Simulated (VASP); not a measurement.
# TiRh3 in VASP: a series of runs, part 2 of 2

VASP 6.6.1.

### 5 Single point, PBEsol

The input, INCAR:

```
SYSTEM = TiRh3
ALGO     = Normal         ! electronic algorithm
EDIFF    = 1E-6           ! SCF threshold, eV
ENCUT    = 500            ! plane-wave cutoff, eV
GGA      = PS             ! functional
GGA_COMPAT= .FALSE.      
ISIF     = 2              ! what is computed and relaxed
ISMEAR   = -1             ! smearing method
LASPH    = .TRUE.         ! aspherical terms in the spheres
LCHARG   = .TRUE.         ! write CHGCAR
LELF     = .TRUE.         ! ELF
LREAL    = .FALSE.        ! projectors in reciprocal space
LVHAR    = .TRUE.       
LWAVE    = .FALSE.        ! write WAVECAR
NBANDS   = 36             ! bands
NELM     = 120            ! most SCF steps
PREC     = Accurate       ! precision mode
SIGMA    = 0.1            ! smearing width, eV
```

The input, KPOINTS:

```
k-points
0
G
  3 3 3
  0 0 0
```

The input, POSCAR:

```
TiRh3
1.0
    3.8220000000      0.0000000000      0.0000000000
    0.0000000000      3.8220000000      0.0000000000
    0.0000000000      0.0000000000      3.8220000000
Ti Rh
1 3
Direct
    0.0128306097      0.0043285630     -0.0012618945
    0.0003699523      0.4991489848      0.5027245828
    0.4962953779      0.0006936186      0.4973719313
    0.4973664475      0.4981439436      0.0004904625
```

Launch:

```
$ cat potpaw_PBE.64/Ti_sv/POTCAR potpaw_PBE.64/Rh_pv/POTCAR > POTCAR
$ mpirun -np 1 vasp_std > vasp.out
```

Wall time 66 s (1 thread of Intel Xeon 8259CL, shared host); peak memory 0.13 GiB.

The run converged. Its results:

```yaml
Free_energy: -35.2982 eV
Pressure: -3.0 GPa
Largest_force: 0.309 eV/Å
Band_gap_on_the_k_mesh: zero (an odd number of electrons rules out a gap without spin polarisation)
```

Forces in eV/Å, atoms in the order of the input:
```
Ti  -0.290 -0.103  0.023
Rh  -0.173  0.080 -0.113
Rh   0.254 -0.101  0.113
Rh   0.209  0.124 -0.023
```

Stress tensor (GPa, compression positive):
```
-2.96  0.07  0.05
 0.07 -3.01 -0.04
 0.05 -0.04 -3.04
```

Levels at points of the mesh, in eV from the Fermi level:
```tsv
k point	band 27	band 28	band 29	band 30	band 31	band 32
(0.00, 0.00, 0.00)	1.27	1.28	1.28	2.57	2.61	3.27
```

Caveat: the k points lie up to 0.55 Å⁻¹ apart, too coarse for converged energies and pressures of a metal; the PAW data sets were made with another functional, which shifts forces and pressure a little.

### 6 Single point, PBEsol

The input, INCAR:

```
SYSTEM = TiRh3
PREC = Accurate ; ENCUT = 500
EDIFF = 1E-6 ; ISMEAR = -1
SIGMA = 0.1 ; LREAL = .FALSE.
LASPH = .TRUE. ; NELM = 120
ALGO = Normal ; ISIF = 2
LWAVE = .FALSE. ; LCHARG = .TRUE.
GGA = PS ; LELF = .TRUE.
LVHAR = .TRUE. ; NBANDS = 36
GGA_COMPAT = .FALSE.
```

The input, KPOINTS:

```
regular mesh
0
G
  3 3 3
  0 0 0
```

The input, POSCAR:

```
TiRh3
1.0
    3.8220000000      0.0000000000      0.0000000000
    0.0000000000      3.8220000000      0.0000000000
    0.0000000000      0.0000000000      3.8220000000
Ti Rh
1 3
Direct
    0.0170134653      0.0057380603     -0.0016749185
    0.0004669694      0.4988774352      0.5036155225
    0.4950989365      0.0009094235      0.4965130823
    0.4965201942      0.4975440530      0.0006504918
```

Potentials or basis: VASP PAW PBE potentials, release 64 (Ti_sv, Rh_pv).

Launch:

```
$ cat potpaw_PBE.64/Ti_sv/POTCAR potpaw_PBE.64/Rh_pv/POTCAR > POTCAR
$ mpirun -np 1 vasp_std > vasp.out
```

Wall time 65 s (1 thread of Intel Xeon 8259CL, shared host); peak memory 0.13 GiB.

Results (log left out):

```yaml
Free_energy: -35.2885 eV
Pressure: -2.8 GPa
Largest_force: 0.410 eV/Å
Band_gap_on_the_k_mesh: zero (an odd number of electrons rules out a gap without spin polarisation)
```

Forces on the atoms (eV/Å):
```
Ti  -0.386 -0.137  0.030
Rh  -0.227  0.105 -0.151
Rh   0.336 -0.134  0.150
Rh   0.277  0.166 -0.030
```

Stress tensor (GPa, compression positive):
```
-2.76  0.12  0.08
 0.12 -2.84 -0.07
 0.08 -0.07 -2.90
```

Levels at points of the mesh, in eV from the Fermi level:
| k point | band 27 | band 28 | band 29 | band 30 | band 31 | band 32 |
| --- | --- | --- | --- | --- | --- | --- |
| (0.00, 0.00, 0.00) | 1.27 | 1.27 | 1.28 | 2.54 | 2.61 | 3.26 |

Caveat: the k points lie up to 0.55 Å⁻¹ apart, too coarse for converged energies and pressures of a metal; the PAW data sets were made with another functional, which shifts forces and pressure a little.

### 7 Single point, PBEsol

The input, INCAR:

```
SYSTEM = TiRh3
PREC = Accurate
ENCUT = 500
EDIFF = 1E-6
ISMEAR = -1
SIGMA = 0.1
LREAL = .FALSE.
LASPH = .TRUE.
NELM = 120
ALGO = Normal
ISIF = 2
LWAVE = .FALSE.
LCHARG = .FALSE.
GGA = PS
NBANDS = 36
GGA_COMPAT = .FALSE.
```

The input, KPOINTS:

```
Automatic mesh
0
G
  3 3 3
  0 0 0
```

The input, POSCAR:

```
TiRh3
1.0
    3.8220000000      0.0000000000      0.0000000000
    0.0000000000      3.8220000000      0.0000000000
    0.0000000000      0.0000000000      3.8220000000
Ti Rh
1 3
Direct
    0.0211161852      0.0071190970     -0.0020816117
    0.0005418019      0.4986160716      0.5044917462
    0.4939351200      0.0011121616      0.4956689877
    0.4957007749      0.4969602810      0.0008075384
```

Potentials or basis: VASP PAW PBE potentials, release 64 (Ti_sv, Rh_pv).

Launch:

```
$ cat potpaw_PBE.64/Ti_sv/POTCAR potpaw_PBE.64/Rh_pv/POTCAR > POTCAR
$ mpirun -np 1 vasp_std > vasp.out
```

OUTCAR:

```text
SYSTEM = TiRh3
   PREC = Accurate
   ENCUT = 500
   EDIFF = 1E-6
   ISMEAR = -1
   LREAL = .FALSE.
   LASPH = .TRUE.
   NELM = 120
   ISIF = 2
   GGA = PS

 ion  position               nearest neighbor table
   1  0.021  0.007  0.998-   4 2.61   3 2.62   3 2.64   2 2.66   4 2.66   2 2.70   2 2.71   2 2.74
                             4 2.75   3 2.77   3 2.78   4 2.80
   2  0.001  0.499  0.504-   1 2.66   3 2.68   4 2.68   3 2.69   1 2.70   4 2.70   4 2.71   1 2.71
                             3 2.71   4 2.73   3 2.73   1 2.74
[... 736 lines left out ...]
  Direction    XX          YY          ZZ          XY          YZ          ZX
  --------------------------------------------------------------------------------------
  -------------------------------------------------------------------------------------
  Total       -0.8756199     -0.9184815     -0.9472335      0.0636219     -0.0355644      0.0440801
  in kB      -25.1277817    -26.3577880    -27.1828881      1.8257655     -1.0205955      1.2649713
  external PRESSURE =     -26.2228193 kB  Pullay stress =       0.0000000 kB

 VOLUME and BASIS-vectors are now :
 -----------------------------------------------------------------------------
  energy-cutoff  :      500.00
  volume of cell :       55.83
      direct lattice vectors                 reciprocal lattice vectors
     3.822000000  0.000000000  0.000000000     0.261643119  0.000000000  0.000000000
     0.000000000  3.822000000  0.000000000     0.000000000  0.261643119  0.000000000
     0.000000000  0.000000000  3.822000000     0.000000000  0.000000000  0.261643119

 POSITION                                       TOTAL-FORCE (eV/Angst)
 -----------------------------------------------------------------------------------
      0.08071      0.02721      3.81404        -0.479496     -0.170783      0.036918
      0.00207      1.90571      1.92817        -0.279634      0.128739     -0.187278
      1.88782      0.00425      1.89445         0.415994     -0.165270      0.188385
      1.89457      1.89938      0.00309         0.343136      0.207313     -0.038026
 -----------------------------------------------------------------------------------
    total drift:                                0.000284      0.000221      0.000115

  FREE ENERGIE OF THE ION-ELECTRON SYSTEM (eV)
  ---------------------------------------------------
  free  energy   TOTEN  =       -35.2763224962 eV

  energy  without entropy=      -35.0580252944  energy(sigma->0) =      -35.16717390
```

OSZICAR:

```text
N       E                     dE             d eps       ncg     rms          rms(c)
DAV:   1     0.739167444031E+03    0.73917E+03   -0.31905E+04  1008   0.186E+03
DAV:   2     0.493583455050E+01   -0.73423E+03   -0.71642E+03  1024   0.583E+02
DAV:   3    -0.367842867193E+02   -0.41720E+02   -0.39749E+02  1312   0.138E+02
DAV:   4    -0.387800501963E+02   -0.19958E+01   -0.19721E+01  1312   0.241E+01
DAV:   5    -0.388239010066E+02   -0.43851E-01   -0.43829E-01  1188   0.363E+00    0.200E+01
DAV:   6    -0.357476488412E+02    0.30763E+01   -0.10884E+01  1256   0.270E+01    0.815E+00
DAV:   7    -0.362773456328E+02   -0.52970E+00   -0.90702E+00  1296   0.195E+01    0.767E+00
DAV:   8    -0.352762190267E+02    0.10011E+01   -0.19636E+00  1388   0.976E+00    0.177E+00
DAV:   9    -0.352932226612E+02   -0.17004E-01   -0.18199E-01  1368   0.221E+00    0.150E+00
DAV:  10    -0.352779265886E+02    0.15296E-01   -0.64695E-02  1252   0.237E+00    0.399E-01
DAV:  11    -0.352776034544E+02    0.32313E-03   -0.11011E-02  1200   0.111E+00    0.275E-01
DAV:  12    -0.352770233002E+02    0.58015E-03   -0.89137E-03  1328   0.643E-01    0.278E-01
DAV:  13    -0.352763235896E+02    0.69971E-03   -0.18909E-03  1264   0.284E-01    0.259E-02
DAV:  14    -0.352763272190E+02   -0.36293E-05   -0.33802E-05  1076   0.597E-02    0.158E-02
DAV:  15    -0.352763249369E+02    0.22820E-05   -0.99016E-06  1064   0.378E-02    0.120E-02
DAV:  16    -0.352763227303E+02    0.22066E-05   -0.66673E-06  1044   0.192E-02    0.456E-03
DAV:  17    -0.352763224962E+02    0.23413E-06   -0.54592E-07   588   0.681E-03
   1 F= -.35276322E+02 E0= -.35167174E+02  d E =-.218297E+00
```

stdout:

```text
POSCAR found type information on POSCAR TiRh
 POSCAR found :  2 types and       4 ions
 scaLAPACK will be used
 -----------------------------------------------------------------------------
|                                                                             |
|                                                                             |
|     You enforced a specific xc type in the INCAR file but a different       |
|     I HOPE YOU KNOW WHAT YOU ARE DOING!                                     |
|                                                                             |
 -----------------------------------------------------------------------------

 LDA part: xc-table for (Slater+PW92), standard interpolation
 POSCAR, INCAR and KPOINTS ok, starting setup
 FFT: planning ... GRIDC
 FFT: planning ... GRID_SOFT
 FFT: planning ... GRID
 WAVECAR not read
 entering main loop
```

Run time: 67 s. Hardware: 1 thread of Intel Xeon 8259CL, shared host; peak memory 0.13 GiB.

What came out:

| Property | Result |
| --- | --- |
| Free energy | -35.2763 eV |
| Pressure | -2.6 GPa |
| Largest force | 0.510 eV/Å |
| Band gap on the k mesh | zero (an odd number of electrons rules out a gap without spin polarisation) |

Forces in eV/Å, atoms in the order of the input:
```
Ti  -0.479 -0.171  0.037
Rh  -0.280  0.129 -0.187
Rh   0.416 -0.165  0.188
Rh   0.343  0.207 -0.038
```

Stress tensor (GPa, compression positive):
```
-2.51  0.18  0.13
 0.18 -2.64 -0.10
 0.13 -0.10 -2.72
```

Levels at points of the mesh, in eV from the Fermi level:
```tsv
k point	band 27	band 28	band 29	band 30	band 31	band 32
(0.00, 0.00, 0.00)	1.27	1.27	1.28	2.50	2.61	3.25
```

Caveat: the k points lie up to 0.55 Å⁻¹ apart, too coarse for converged energies and pressures of a metal; the PAW data sets were made with another functional, which shifts forces and pressure a little.

### 8 Summary

| cell | gap on the mesh (eV) | pressure (GPa) | largest force (eV/Å) |
| --- | --- | --- | --- |
| as given, atomic positions A | none | -3.2 | - |
| as given, atomic positions B | none | -3.2 | 0.10 |
| as given, atomic positions C | none | -3.1 | 0.21 |
| as given, atomic positions D | none | -3.0 | 0.31 |
| as given, atomic positions E | none | -2.8 | 0.41 |
| as given, atomic positions F | none | -2.6 | 0.51 |

Alike in all rows: task single point; level PBEsol; potentials or basis VASP PAW PBE potentials, release 64 (Ti_sv, Rh_pv); no spin polarisation; k mesh 3 × 3 × 3; cutoff (eV) 500; smearing fermi-dirac 0.1 eV.

Caveats: all runs use coarse meshes; the PAW data sets were made with another functional, which shifts forces and pressure a little.

Absolute energies hang on the potentials; compare differences alone.
